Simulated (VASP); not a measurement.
# BaTe (R-3m) in VASP: single point with PBE

Aim: the single point of BaTe with PBE.

Everything below comes from runs of VASP 6.6.1. Logs are shortened: lines on timing, memory, paths and dates and some standing lists are left out, and cuts for length are marked.

### Step 1. The cell of the first run

It takes space group R-3m (No. 166, trigonal). The conventional cell has a = 5.019 Å, b = 5.019 Å, c = 12.112 Å, α = 90.00°, β = 90.00°, γ = 120.00°. Ba (site symmetry -3m) is surrounded by 6 Te at 3.53 Å. Te (site symmetry -3m) is surrounded by 6 Ba at 3.53 Å.

### Step 2. Single point, PBE (strain trig of -0.005)

The input, INCAR:

```
PREC = Accurate ; ENCUT = 520
EDIFF = 1E-6 ; ISMEAR = 0
SIGMA = 0.01 ; LREAL = False
LASPH = True ; NELM = 80
ALGO = Normal ; ISIF = 2
LWAVE = False ; LCHARG = False
GGA = PE ; NBANDS = 15
```

The input, KPOINTS:

```
regular mesh
0
Gamma
  6 6 6
```

The input, POSCAR:

```
BaTe
1.0
   -0.0353166121      3.5140029079      3.5140029079
    3.5140029079     -0.0353166121      3.5140029079
    3.5140029079      3.5140029079     -0.0353166121
Ba Te
1 1
Direct
    0.0000000000      0.0000000000      0.0000000000
    0.5000000000      0.5000000000      0.5000000000
```

Potentials or basis: VASP PAW PBE potentials, release 64 (Ba_sv, Te).

Started as:

```bash
> cat potpaw_PBE.64/Ba_sv/POTCAR potpaw_PBE.64/Te/POTCAR > POTCAR
> mpirun -np 1 vasp_std > vasp.out
```

OUTCAR:

```text
PREC = Accurate
   ENCUT = 520
   EDIFF = 1E-6
   ISMEAR = 0
   LREAL = False
   LASPH = True
   NELM = 80
   ISIF = 2
   GGA = PE

 ion  position               nearest neighbor table
   1  0.000  0.000  0.000-   2 3.53   2 3.53   2 3.53   2 3.53   2 3.53   2 3.53
   2  0.500  0.500  0.500-   1 3.53   1 3.53   1 3.53   1 3.53   1 3.53   1 3.53

  LATTYP: Found a trigonal (rhomboedric) cell.
 ALAT       =     4.9696760595
 COS(alpha) =     0.4899250057

  Lattice vectors:

 A1 = (  -0.0353166121,   3.5140029079,   3.5140029079)
 A2 = (   3.5140029079,  -0.0353166121,   3.5140029079)
 A3 = (   3.5140029079,   3.5140029079,  -0.0353166121)

Analysis of symmetry for initial positions (statically):
=====================================================================
 Subroutine PRICEL returns:
 Original cell was already a primitive cell.

 Routine SETGRP: Setting up the symmetry group for a
 trigonal (rhombohedral) supercell.

 Subroutine GETGRP returns: Found 12 space group operations
 (whereof 12 operations were pure point group operations)
 out of a pool of 12 trial point group operations.

The static configuration has the point symmetry D_3d.

Analysis of symmetry for dynamics (positions and initial velocities):
=====================================================================
 Subroutine PRICEL returns:
 Original cell was already a primitive cell.

 Routine SETGRP: Setting up the symmetry group for a
 trigonal (rhombohedral) supercell.

 Subroutine GETGRP returns: Found 12 space group operations
 (whereof 12 operations were pure point group operations)
 out of a pool of 12 trial point group operations.

The dynamic configuration has the point symmetry D_3d.

 Subroutine INISYM returns: Found 12 space group operations
 (whereof 12 operations are pure point group operations),
 and found     1 'primitive' translations

----------------------------------------------------------------------------------------

                                     Primitive cell

  volume of cell :      88.0916

  direct lattice vectors                    reciprocal lattice vectors
    -0.035316612  3.514002908  3.514002908    -0.140160598  0.141583549  0.141583549
     3.514002908 -0.035316612  3.514002908     0.141583549 -0.140160598  0.141583549
     3.514002908  3.514002908 -0.035316612     0.141583549  0.141583549 -0.140160598

  length of vectors
     4.969676060  4.969676060  4.969676060     0.244411120  0.244411120  0.244411120

  position of ions in fractional coordinates (direct lattice)
     0.000000000  0.000000000  0.000000000
     0.500000000  0.500000000  0.500000000

  ion indices of the primitive-cell ions
   primitive index   ion index
                 1           1
                 2           2

----------------------------------------------------------------------------------------

 KPOINTS: regular mesh

Automatic generation of k-mesh.
 Grid dimensions read from file:
 generate k-points for:    6    6    6

 Generating k-lattice:

  Cartesian coordinates                     Fractional coordinates (reciprocal lattice)
    -0.023360100  0.023597258  0.023597258     0.166666667  0.000000000  0.000000000
     0.023597258 -0.023360100  0.023597258     0.000000000  0.166666667  0.000000000
     0.023597258  0.023597258 -0.023360100     0.000000000  0.000000000  0.166666667

  Length of vectors
     0.040735187  0.040735187  0.040735187

  Shift w.r.t. Gamma in fractional coordinates (k-lattice)
     0.000000000  0.000000000  0.000000000

 Subroutine IBZKPT returns following result:
 ===========================================

 Found     32 irreducible k-points:

 Following reciprocal coordinates:
            Coordinates               Weight
  0.000000  0.000000  0.000000      1.000000
  0.166667  0.000000 -0.000000      6.000000
  0.333333  0.000000  0.000000      6.000000
  0.500000 -0.000000 -0.000000      3.000000
  0.166667  0.166667  0.000000      6.000000
  0.333333  0.166667  0.000000     12.000000
[... 16 lines left out ...]
  0.500000  0.500000  0.166667      6.000000
 -0.333333  0.500000  0.166667     12.000000
 [... further k-points ...]
   k-points           NKPTS =     32   k-points in BZ     NKDIM =     32   number of bands    NBANDS=     15
   number of dos      NEDOS =    301   number of ions     NIONS =      2
   total plane-waves  NPLWV =  64000
   dimension x,y,z NGX =    40 NGY =   40 NGZ =   40
   dimension x,y,z NGXF=    80 NGYF=   80 NGZF=   80
   ions per type =               1   1
   NGX,Y,Z   is equivalent  to a cutoff of  13.38, 13.38, 13.38 a.u.
   NGXF,Y,Z  is equivalent  to a cutoff of  26.76, 26.76, 26.76 a.u.
 SYSTEM =  unknown system
   PREC   = accura    normal or accurate (medium, high low for compatibility)
   ISTART =      0    job   : 0-new  1-cont  2-samecut
   ICHARG =      2    charge: 1-file 2-atom 10-const
   ISPIN  =      1    spin polarized calculation?
   LNONCOLLINEAR =      F non collinear calculations
   LSORBIT =      F    spin-orbit coupling
   LASPH  =      T    aspherical Exc in radial PAW
   ENCUT  =  520.0 eV  38.22 Ry    6.18 a.u.   9.24  9.24  9.24*2*pi/ulx,y,z
   NELM   =     80;   NELMIN=  2; NELMDL= -5     # of ELM steps
   EDIFF  = 0.1E-05   stopping-criterion for ELM
   LREAL  =      F    real-space projection
   EDIFFG = 0.1E-04   stopping-criterion for IOM
   NSW    =      0    number of steps for IOM
   IBRION =     -1    ionic relax: 0-MD 1-quasi-New 2-CG
   NFREE  =      0    steps in history (QN), initial steepest desc. (CG)
   ISIF   =      2    stress and relaxation
   ISYM   =      2    0-nonsym 1-usesym 2-fastsym
   POTIM  = 0.5000    time-step for ionic-motion
   TEBEG  =    0.0;   TEEND  =   0.0 temperature during run
   PSTRESS=    0.0 pullay stress
   NELECT =      16.0000    total number of electrons
   NUPDOWN=      -1.0000    fix difference up-down
   EMIN   =  10.00;   EMAX   =-10.00  energy-range for DOS
   EFERMI =   0.00;   METHOD = LEGACY
   ISMEAR =     0;   SIGMA  =   0.01  broadening in eV -4-tet -1-fermi 0-gaus
   EFERMI_NEDOS =   21; number of points for ismear=-14 and -15
   IALGO  =     38    algorithm
   IMIX   =      4    mixing-type and parameters
     AMIX     =   0.40;   BMIX     =  1.00
     AMIX_MAG =   1.60;   BMIX_MAG =  1.00
  volume/ion in A,a.u.               =      44.05       297.24
  Fermi-wavevector in a.u.,A,eV,Ry     =   0.927122  1.752006 11.694948  0.859554
  Thomas-Fermi vector in A             =   2.053157
   LORBIT       =      0    0 simple, 1 ext, 2 COOP (PROOUT), +10 PAW based schemes
   GGA     = PE    functional components
   LHFCALC =     F    Hartree Fock is set to
   AEXX    =    0.0000 exact exchange contribution
   IVDW    =     0    specifies the selected vdW correction
   LEPSILON=     F    determine dielectric tensor
   LRPA    =     F    only Hartree local field effects (RPA)
 non-spin polarized calculation
 Gauss-broadening in eV      SIGMA  =   0.01
  energy-cutoff  :      520.00
  volume of cell :       88.09
 maximum number of plane-waves:      2397
 NGX is ok and might be reduce to    40
   NGX = 19   NGY = 19   NGZ = 19

 number of electron      16.0000000 magnetization

 Free energy of the ion-electron system (eV)
  ---------------------------------------------------
  ext. energy  EPLUGINS =         0.00000000
  ---------------------------------------------------
  free energy    TOTEN  =        -8.62719727 eV

  energy without entropy =       -8.62719727  energy(sigma->0) =       -8.62719727

 E-fermi :   2.1859     XC(G=0):  -8.1385

 val. band max:        2.1426100442   @ k =   0.0000   0.0000   0.0000
 cond. band min:       3.6860473792   @ k =   0.5000   0.5000   0.0000
 fundamental gap:      1.5434373350
 Fermi energy:         2.1858989051

 k-point     1 :       0.0000    0.0000    0.0000
  band No.  band energies     occupation
      1     -24.9821      2.00000
      2     -10.1273      2.00000
      3     -10.1267      2.00000
      4     -10.1267      2.00000
      5      -7.3719      2.00000
      6       2.0950      2.00000
      7       2.0950      2.00000
      8       2.1426      2.00000
      9       4.9036      0.00000
     10       5.0176      0.00000
     11       5.0176      0.00000
     12       5.1311      0.00000
     13       5.6413      0.00000
     14       5.6413      0.00000
     15       9.0945      0.00000

 k-point     2 :       0.1667    0.0000   -0.0000
  band No.  band energies     occupation
      1     -24.9793      2.00000
      2     -10.2302      2.00000
      3     -10.1303      2.00000
      4     -10.1289      2.00000
      5      -7.2003      2.00000
      6       1.3243      2.00000
      7       1.7375      2.00000
      8       1.7846      2.00000
      9       5.0772      0.00000
     10       5.3444      0.00000
     11       5.4274      0.00000
     12       5.9768      0.00000
     13       6.3610      0.00000
     14       6.3655      0.00000
     15       9.8693      0.00000

 k-point     3 :       0.3333    0.0000    0.0000
  band No.  band energies     occupation
      1     -24.9737      2.00000
      2     -10.4116      2.00000
      3     -10.1364      2.00000
      4     -10.1331      2.00000
      5      -6.8717      2.00000
      6       0.3335      2.00000
      7       1.2238      2.00000
      8       1.2773      2.00000
      9       5.5049      0.00000
     10       6.1654      0.00000
     11       6.2511      0.00000
     12       7.3227      0.00000
     13       7.9383      0.00000
     14       7.9385      0.00000
     15      10.0196      0.00000

 k-point     4 :       0.5000   -0.0000   -0.0000
  band No.  band energies     occupation
      1     -24.9709      2.00000
      2     -10.4928      2.00000
      3     -10.1395      2.00000
      4     -10.1353      2.00000
      5      -6.7105      2.00000
      6      -0.0571      2.00000
      7       1.0202      2.00000
      8       1.0762      2.00000
      9       6.2707      0.00000
     10       6.7613      0.00000
     11       6.8774      0.00000
     12       7.0058      0.00000
     13       8.9563      0.00000
     14       9.0619      0.00000
     15       9.3613      0.00000
[... 307 lines left out ...]
 k-point    22 :      -0.1667    0.3333    0.1667
  band No.  band energies     occupation
      1     -24.9700      2.00000
      2     -10.3566      2.00000
      3     -10.2089      2.00000
      4     -10.1660      2.00000
      5      -6.9466      2.00000
      6       0.5136      2.00000
      7       1.2224      2.00000
      8       1.4228      2.00000
      9       4.9055      0.00000
     10       6.3960      0.00000
     11       6.9083      0.00000
     12       7.1434      0.00000
     13       7.6339      0.00000
     14       8.9504      0.00000
     15       9.4669      0.00000

 k-point    23 :       0.5000    0.5000    0.1667
  band No.  band energies     occupation
      1     -24.9678      2.00000
      2     -10.3310      2.00000
      3     -10.2191      2.00000
      4     -10.1869      2.00000
      5      -7.0538      2.00000
      6       0.8214      2.00000
      7       1.3213      2.00000
      8       1.5036      2.00000
      9       4.2524      0.00000
     10       6.9609      0.00000
     11       7.1141      0.00000
     12       7.4257      0.00000
     13       7.5172      0.00000
     14       7.7988      0.00000
     15       9.6846      0.00000

 k-point    24 :      -0.3333    0.5000    0.1667
  band No.  band energies     occupation
      1     -24.9670      2.00000
      2     -10.2857      2.00000
      3     -10.2437      2.00000
      4     -10.2290      2.00000
      5      -7.0392      2.00000
      6       1.0599      2.00000
      7       1.0624      2.00000
      8       1.3729      2.00000
      9       4.6849      0.00000
     10       6.6086      0.00000
     11       6.7311      0.00000
     12       7.2877      0.00000
     13       7.7671      0.00000
     14       8.4593      0.00000
     15      10.0754      0.00000

 [... further k-points ...]
[... 5 lines left out ...]
  --------------------------------------------------------------------------------------
  -------------------------------------------------------------------------------------
  Total        0.1751051      0.1751051      0.1751051      0.0599715      0.0599715      0.0599715
  in kB        3.1847475      3.1847475      3.1847475      1.0907393      1.0907393      1.0907393
  external PRESSURE =       3.1847475 kB  Pullay stress =       0.0000000 kB

 VOLUME and BASIS-vectors are now :
 -----------------------------------------------------------------------------
  energy-cutoff  :      520.00
  volume of cell :       88.09
      direct lattice vectors                 reciprocal lattice vectors
    -0.035316612  3.514002908  3.514002908    -0.140160598  0.141583549  0.141583549
     3.514002908 -0.035316612  3.514002908     0.141583549 -0.140160598  0.141583549
     3.514002908  3.514002908 -0.035316612     0.141583549  0.141583549 -0.140160598

 POSITION                                       TOTAL-FORCE (eV/Angst)
 -----------------------------------------------------------------------------------
      0.00000      0.00000      0.00000        -0.000000      0.000000      0.000000
      3.49634      3.49634      3.49634         0.000000     -0.000000     -0.000000
 -----------------------------------------------------------------------------------
    total drift:                                0.000000     -0.000000     -0.000000

  FREE ENERGIE OF THE ION-ELECTRON SYSTEM (eV)
  ---------------------------------------------------
  free  energy   TOTEN  =        -8.6271972682 eV

  energy  without entropy=       -8.6271972682  energy(sigma->0) =       -8.62719727
```

Wall time 42 s (1 thread of AMD EPYC 7R43 (Zen 3), shared host); peak memory 0.22 GiB.

What came out:

```
Free energy            : -8.6272 eV
Pressure               : 0.3 GPa
Band gap on the k mesh : 1.54 eV, indirect (least direct gap 1.94 eV)
```

Levels at points of the mesh, in eV from the valence-band top:
```tsv
k point	band 4	band 5	band 6	band 7	band 8	band 9	band 10	band 11	band 12	band 13
(0.00, 0.00, 0.00)	-12.27	-9.51	-0.05	-0.05	0.00	2.76	2.88	2.88	2.99	3.50
(0.50, 0.00, 0.00)	-12.28	-8.85	-2.20	-1.12	-1.07	4.13	4.62	4.73	4.86	6.81
(0.50, 0.50, 0.00)	-12.34	-9.31	-1.16	-0.44	-0.39	1.54	4.35	4.49	5.43	5.62
(0.50, 0.50, 0.50)	-12.28	-8.85	-2.19	-1.15	-1.15	4.10	4.68	4.83	4.83	6.82
```

Caveat: spin-orbit coupling is left out, which moves the levels of the heavy elements. A k mesh can miss the band edges.
